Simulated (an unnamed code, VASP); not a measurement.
# InSe in two plane-wave programs

Wanted: the spread between two codes on one cell, functional and k mesh. Of the first pair: The structure shown is the start of the unnamed-code relaxation below; VASP solves that cell, so the two are compared at the walk's first step.

Main program and level: unnamed code; plane waves, with VASP 6.6.1 beside it; LDA.

## (1) Starting point

The structure is trigonal, space group R3m (No. 160). Conventional cell: a = 3.983 Å, b = 3.983 Å, c = 24.030 Å, α = 90.00°, β = 90.00°, γ = 120.00°. Nearest to Se lie 3 In at 2.66 Å. Se has 3 In at 2.66 Å nearest. Nearest to In lie 3 Se at 2.66 Å and 1 In at 2.76 Å. Nearest to In lie 3 Se at 2.66 Å and 1 In at 2.76 Å. Farther neighbours and most contacts between anions are not listed.

## (2) the unnamed code: relaxation, LDA

The unnamed code runs on its PAW soft_1 files.

The two programs are compared at the cell with which this relaxation starts, whose forces are those of its first step.

input.yaml

```yaml
crystal:
  lattice:
    - [1.9913201774, 1.1496892404, 8.0099788913]
    - [-1.9913201774, 1.1496892404, 8.0099788913]
    - [0.0, -2.2993784809, 8.0099788913]
  atoms:
    - { symbol: Se, position: [0.3911001495, 0.3911001495, 0.3911001495] }
    - { symbol: Se, position: [0.1644140492, 0.1644140492, 0.1644140492] }
    - { symbol: In, position: [1.0017634171, 0.0017634171, 0.0017634171] }
    - { symbol: In, position: [0.8867223843, 0.8867223843, 0.8867223843] }
kpoints:
  mp_grid: { grid: [12, 12, 12] }
hamiltonian:
  xc: lda
  pseudopotentials: { kind: paw, paw: { folder: soft_1 }, xc_functional: pbe }
scf:
  occupations: { method: gaussian, width: 0.01 }
output:
  forces: true
  stress: true
  eigenvalues: true
relax:
  adjacent_minimum: "off"
  f_tol: 0.001
  max_steps: 60
  cell: { stress_tol: 0.01, fix: [volume] }
```

Launch:

```bash
$ dft run input.yaml --threads 4 --pin off --max-ram 16384MiB --backend cpu --events-out ev --progress --plain --runs-dir out
```

Numbers of over 12 decimals in the logs are rounded to 6 here.

The program printed:

```text
basis.fft_grid_basis auto: the FFT boxes are laid along the combinations [[1, 0, -1], [0, 1, -1], [0, 0, 1]] of the cell's own vectors, 3.983, 3.983 and 8.333 Å long. The dense box has 27×27×60 points. Along the cell's own vectors, as sized, it would have 60×60×60, 4.94 times as many. Of the 6 symmetry operations that the crystal satisfies within crystal.symmetry.tolerance (time reversal apart; of a slab, those that  [...]
Engine: dft, x86_64-unknown-linux-gnu
Pseudopotentials: kind: paw
Pseudopotential: Se, paw, valence charge 16, recommended cutoff 420 eV (normal), soft_1/Se.paw
Pseudopotential: In, paw, valence charge 13, recommended cutoff 420 eV (normal), soft_1/In.paw
Functional definition: SPW92
  exchange = slater_x
  correlation = pw_c
Crystal: 4 atoms, lattice volume = 110.028 Å³
Basis set: ecut = 420 eV, 2169 PW (Γ), FFT grids on a1−a3, a2−a3, a3
Bands: 35, of which v1, the nominal top of the filled ones, is band 29 counted from 1 (28 counted from 0)
Symmetry: 6 space group operations
Space group: R3m (ITA 160), of the structure as read, at distance tolerance 4.8e-5 Å
k-points: 189 of 1728 (time reversal used)
Non-local potential: Se, projectors of the file, l = 0: 2, l = 1: 2, l = 2: 3, l = 3: 1
Non-local potential: In, projectors of the file, l = 0: 2, l = 1: 2, l = 2: 2, l = 3: 1
PAW form: soft (Blöchl's): semilocal exchange-correlation on the pseudo side does not see the compensation charge
PAW frozen core: Se, regenerated for the run's functional, and the local potential with it (the file was generated under x = pbe(κ = 0.804, μ = 0.219515), c = pbe(β = 0.066725))
PAW frozen core: In, regenerated for the run's functional, and the local potential with it (the file was generated under x = pbe(κ = 0.804, μ = 0.219515), c = pbe(β = 0.066725))
PAW one-centre angular grid: Se, 590 points (default); XC on 64 Gauss nodes
PAW one-centre angular grid: In, 590 points (default); XC on 64 Gauss nodes
Initial density: superposition of atomic densities (chi_scale 0.1, normalization cell, long waves kept (reshape's long-wave potential 0.64 eV rms))
Initial wavefunctions: pseudopotential atomic-orbital guess
Functional: x = slater, c = lda
SCF iter   1: F=—  HF=-21685.804369 eV  |F-HF|=—  |Δ(HF+E_count)|=         —  Δρ=5.20e-2  dr2=1.74e1  ethr=3.10e-3  ⟨swp⟩=6.7  Hψ=28909  notcnv=0
preconditioner: auto → Resta (q_TF=auto, 2.452 Å⁻¹)  ε∞=3.3  [insulator: Δε(μ)=0.051 eV  Ē_g=14.473 eV  σ=0.010 eV  W_gap=1.00  n_scr=30 (ndim 8)  ℏωp=21.8 eV  f_vac=0.011  D(μ)=0.00/eV (n_scr^D=0)  ε∞_Penn≈3.3]
SCF iter   2: F=—  HF=-21683.042444 eV  |F-HF|=—  |Δ(HF+E_count)|=    2.76e0  Δρ=2.04e-2  dr2=5.87e-1  ethr=3.10e-3  ⟨swp⟩=4.7  Hψ=14992  notcnv=0  defer=207
SCF iter   3: F=—  HF=-21682.857673 eV  |F-HF|=—  |Δ(HF+E_count)|=   1.85e-1  Δρ=1.13e-2  dr2=1.12e-1  ethr=1.01e-3  ⟨swp⟩=2.7  Hψ=14231  notcnv=0  defer=208
SCF iter   4: F=—  HF=-21682.812556 eV  |F-HF|=—  |Δ(HF+E_count)|=   4.51e-2  Δρ=1.57e-3  dr2=6.00e-3  ethr=1.92e-4  ⟨swp⟩=2.5  Hψ=11437  notcnv=0  defer=208
SCF iter   5: F=—  HF=-21682.809174 eV  |F-HF|=—  |Δ(HF+E_count)|=   3.38e-3  Δρ=7.82e-4  dr2=9.01e-4  ethr=1.03e-5  ⟨swp⟩=2.9  Hψ=13293  notcnv=0  defer=208
SCF iter   6: F=—  HF=-21682.809241 eV  |F-HF|=—  |Δ(HF+E_count)|=   6.66e-5  Δρ=1.93e-4  dr2=1.70e-4  ethr=1.55e-6  ⟨swp⟩=2.0  Hψ=8387  notcnv=0  defer=208
SCF iter   7: F=—  HF=-21682.809222 eV  |F-HF|=—  |Δ(HF+E_count)|=   1.90e-5  Δρ=5.98e-5  dr2=1.92e-5  ethr=2.93e-7  ⟨swp⟩=2.2  Hψ=7786  notcnv=0  defer=208
SCF iter   8: F=—  HF=-21682.809221 eV  |F-HF|=—  |Δ(HF+E_count)|=   1.06e-6  Δρ=1.48e-5  dr2=2.51e-7  ethr=3.31e-8  ⟨swp⟩=3.0  Hψ=11911  notcnv=0  defer=208
SCF iter   9: F=-21682.809221 eV  HF=-21682.809221 eV  |F-HF|=7.38e-8  |Δ(HF+E_count)|=   2.04e-8  Δρ=5.07e-6  dr2=6.37e-8  ethr=1.72e-10  ⟨swp⟩=11.3  Hψ=33740  notcnv=0
SCF 1 converged in 9 iterations: F = -21682.809221 eV  dr2 = 6.37e-8
  greatest PAW one-centre occupation: 1.000 electrons in one spin orbital (limit 2), on the Se atom at site 1 (counted from 0), in its partial waves of l = 2
relax step   1: F+E_penalty+E_count = -21682.80922063 eV  Δ(F+E_penalty+E_count) = +0.000e0 eV  max|allowed force component| = 6.285e-1 eV/Å  Δτ_max = 0.0000 Å  P = -1.536 GPa  Ω = 110.028 Å³  fix = [volume]  reactions: volume -1.536 GPa  (9 SCF iters, dr2 threshold 1.00e-7 eV, accepted)
[...]
relax step   6: F+E_penalty+E_count = -21682.86759670 eV  Δ(F+E_penalty+E_count) = -8.581e-5 eV  max|allowed force component| = 1.276e-3 eV/Å  Δτ_max = 0.0015 Å  P = +0.297 GPa  Ω = 110.028 Å³  energy of the carried Pulay correction = +4.004e-18 eV  fix = [volume]  reactions: volume +0.297 GPa  (9 SCF iters, accepted)
[...]
relax step   7: F+E_penalty+E_count = -21682.86760687 eV  Δ(F+E_penalty+E_count) = -1.018e-5 eV  max|allowed force component| = 9.123e-5 eV/Å  Δτ_max = 0.0008 Å  P = +0.304 GPa  Ω = 110.028 Å³  energy of the carried Pulay correction = -2.002e-18 eV  fix = [volume]  reactions: volume +0.304 GPa  (5 SCF iters, dr2 threshold 2.34e-9 eV, accepted)
[...]
relax step   8: F+E_penalty+E_count = -21682.86761235 eV  Δ(F+E_penalty+E_count) = -5.483e-6 eV  max|allowed force component| = 1.087e-4 eV/Å  Δτ_max = 0.0000 Å  P = +0.304 GPa  Ω = 110.028 Å³  fix = [volume]  reactions: volume +0.304 GPa  stress off target by 6.34e-4 GPa on what of the cell is left free  SCF on the basis re-selected at this cell (its energy is not comparable with the rows above)  (6 SCF iters)
basis re-selected at this cell: Δ(F+E_penalty+E_count) = -5.483e-6 eV, ΔP = +0.000 GPa vs the last step (what re-selecting the basis moved, of the pressure what is left beyond the Pulay correction that the steps carried, after the strain that the cell walked since its last selection, with what the two solves' SCF thresholds leave and, on support functions, any second-order correction that the steps lacked; it is no m [...]
SCF converged after 6 iterations
Free energy (F): -21682.867612 eV
Harris-Foulkes:  -21682.867612 eV  (|F-HF|=7.28e-12)
Internal energy: -21682.867612 eV  (E = F + TS)
E sigma→0 (E₀):  -21682.867612 eV
Fermi energy:    7.815458 eV
--- Per-component energies (eV) ---
  E_band       = -901.516735
  E_kinetic    = 662.861170
  E_local      = -8019.872861  (includes V_loc(G=0)·N_el)
  E_nonlocal   = -40.075933
  E_hartree    = 3902.342433
  E_xc         = -453.937062
  E_vxc        = -362.686166  (∫ρ·V_xc dr)
  E_paw        = -12230.490855  (= ΣΔE_a)
  E_vpaw       = -946.427248  (= ΣTr[D̂ρ^β])
  E_aug_tail   = -0.000572  (compensation charges beyond the density's cutoff)
  E_ewald      = -5508.697721
  E_core_change = 5.003789  (= ΣΔE_core)
  E_smearing   = -0.000000  (= −TS)
  E_closure    = 0.000000  (closes the sum)
  Σ components = -21682.867612   (vs F -21682.867612, Δ=0.00e0)
--- Forces (eV/Å), atoms counted from 1 ---
  atom   1  Se     0.00000000     0.00000000    -0.00003304
  atom   2  Se     0.00000000    -0.00000000     0.00010832
  atom   3  In    -0.00000000    -0.00000000     0.00003328
  atom   4  In    -0.00000000     0.00000000    -0.00010880
  max |Σ_I F_I| component: 2.40e-7 eV/Å
--- Stress (GPa, compression-positive) ---
        0.303889       0.000000       0.000000
        0.000000       0.303889      -0.000000
        0.000000      -0.000000       0.304841
  P = ⅓ Tr σ = 0.3042 GPa (3.042 kbar)
--- Band table (eV; the first three rows and the last of 189) ---
  k-point 0: bands = [... 25 lower, 6.2278, 6.2278, 6.4223, 6.4223, 9.4709, 9.6557, 11.9149, 11.9149, ... 2 higher]
  k-point 1: bands = [... 25 lower, 6.0696, 6.1242, 6.3475, 6.4029, 9.6275, 10.0552, 11.4929, 11.9882, ... 2 higher]
  k-point 2: bands = [... 25 lower, 5.8186, 5.8769, 6.1396, 6.5066, 9.7923, 10.2552, 11.3017, 12.0606, ... 2 higher]
  k-point 188: bands = [... 25 lower, 6.1501, 6.5121, 6.5121, 7.7119, 7.9190, 9.7227, 11.7870, 11.7870, ... 2 higher]
--- Relaxed structure (7 steps of the walk, 5 accepted, 1 SCFs on fresh bases) ---
  F+E_penalty+E_count = -21682.86761235 eV   max|allowed force component| = 1.087e-4 eV/Å   (the final SCF, on the basis selected at the relaxed cell)
  cell:  # Å, volume = 110.0282 Å³
    - [1.982502, 1.144598, 8.081397]
    - [-1.982502, 1.144598, 8.081397]
    - [0, -2.289196, 8.081397]
  atoms:
    - { symbol: Se, position: [0.386489, 0.386489, 0.386489] }
    - { symbol: Se, position: [0.168890, 0.168890, 0.168890] }
    - { symbol: In, position: [1.000764, 0.000764364, 0.000764364] }
    - { symbol: In, position: [0.887857, 0.887857, 0.887857] }
```

Run time: 38 s. Hardware: 4 threads of AMD EPYC 9R45 (Zen 5), shared host; peak memory 0.87 GiB.

## (3) VASP: single point, LDA, start cell, pair 1

The same cell, functional (in two slightly different forms), mesh and smearing now go to VASP, with its own data sets.

Lines of VASP's logs that name or quote its potential files are left out.

INCAR

```
SYSTEM = InSe
PREC = Accurate
ENCUT = 400
EDIFF = 1E-06
NELM = 120
ISMEAR = 0
SIGMA = 0.01
LREAL = .FALSE.
ALGO = Normal
GGA = PW92
NBANDS = 25
LORBIT = 11
LWAVE = .FALSE.
LCHARG = .FALSE.
ISIF = 2
LASPH = .TRUE.
GGA_COMPAT = .FALSE.
EFERMI = MIDGAP
KPAR = 2
```

POSCAR

```
InSe
1.0
    1.9913200000      1.1496890000      8.0099790000
   -1.9913200000      1.1496890000      8.0099790000
    0.0000000000     -2.2993780000      8.0099790000
Se In
2 2
Direct
    0.3911001514      0.3911001514      0.3911001514
    0.1644140390      0.1644140390      0.1644140390
    0.0017634253      0.0017634253      0.0017634253
    0.8867223830      0.8867223830      0.8867223830
```

KPOINTS

```
Automatic mesh
0
Gamma
12 12 12
0 0 0
```

The projector-augmented-wave data sets are Se and In_d (LDA family, release 64).

Launch:

```bash
$ mpirun -np 2 vasp_std
```

The program printed:

```text
[banner, memory and clock lines left out]
running    2 mpi-ranks, on    1 nodes
 distrk:  each k-point on    1 cores,    2 groups
 distr:  one band on    1 cores,    1 groups

 POSCAR found type information on POSCAR SeIn
 POSCAR found :  2 types and       4 ions
|                                                                             |
|               ----> ADVICE to this user running VASP <----                  |
|                                                                             |
|     You enforced a specific xc type in the INCAR file but a different       |
|     [... a line on the potential file left out ...]
|     I HOPE YOU KNOW WHAT YOU ARE DOING!                                     |
|                                                                             |

 LDA part: xc-table for (Slater(with rela. corr.)+PW92), standard interpolation
 POSCAR, INCAR and KPOINTS ok, starting setup
 FFT: planning ... GRIDC
 FFT: planning ... GRID_SOFT
 FFT: planning ... GRID
 WAVECAR not read
 entering main loop
       N       E                     dE             d eps       ncg     rms          rms(c)
DAV:   1     0.304744719301E+03    0.30474E+03   -0.15159E+04  9458   0.142E+03
DAV:   2     0.162334589849E+02   -0.28851E+03   -0.28250E+03  9822   0.363E+02
DAV:   3    -0.158250880112E+02   -0.32059E+02   -0.31358E+02 12315   0.138E+02
DAV:   4    -0.170372248541E+02   -0.12121E+01   -0.12102E+01 10894   0.294E+01
DAV:   5    -0.170935758234E+02   -0.56351E-01   -0.56344E-01 15320   0.567E+00    0.681E+00
DAV:   6    -0.166463616911E+02    0.44721E+00   -0.10330E+00 12900   0.160E+01    0.421E+00
DAV:   7    -0.166100520333E+02    0.36310E-01   -0.30831E-01 11910   0.370E+00    0.118E+00
DAV:   8    -0.166039630318E+02    0.60890E-02   -0.23396E-02 14304   0.164E+00    0.535E-01
DAV:   9    -0.166030499141E+02    0.91312E-03   -0.47215E-03 11666   0.479E-01    0.143E-01
DAV:  10    -0.166030647799E+02   -0.14866E-04   -0.27661E-04 13446   0.134E-01    0.721E-02
DAV:  11    -0.166030742672E+02   -0.94873E-05   -0.48646E-05 13521   0.664E-02    0.144E-02
DAV:  12    -0.166030715043E+02    0.27629E-05   -0.98422E-06 12676   0.363E-02    0.105E-02
DAV:  13    -0.166030718254E+02   -0.32109E-06   -0.19942E-06  7886   0.828E-03
   1 F= -.16603072E+02 E0= -.16603072E+02  d E =-.102957E-63
```

[end of part 1 of 2]

[Lines on the potential files, build, host, timing and source positions are cut from VASP's logs without a mark.]

[Logs are printed without paths, hosts, clocks, repeated set-up lines and the standing remarks that a program may print on its own settings, such as how far it seeks lower states.]

[Hosts, paths, dates, database ids (printed as entryN), source tags and the programs' standing remarks are cut or masked in the printed files.]

[VASP runs that did not converge can be left out without a line of their own.]
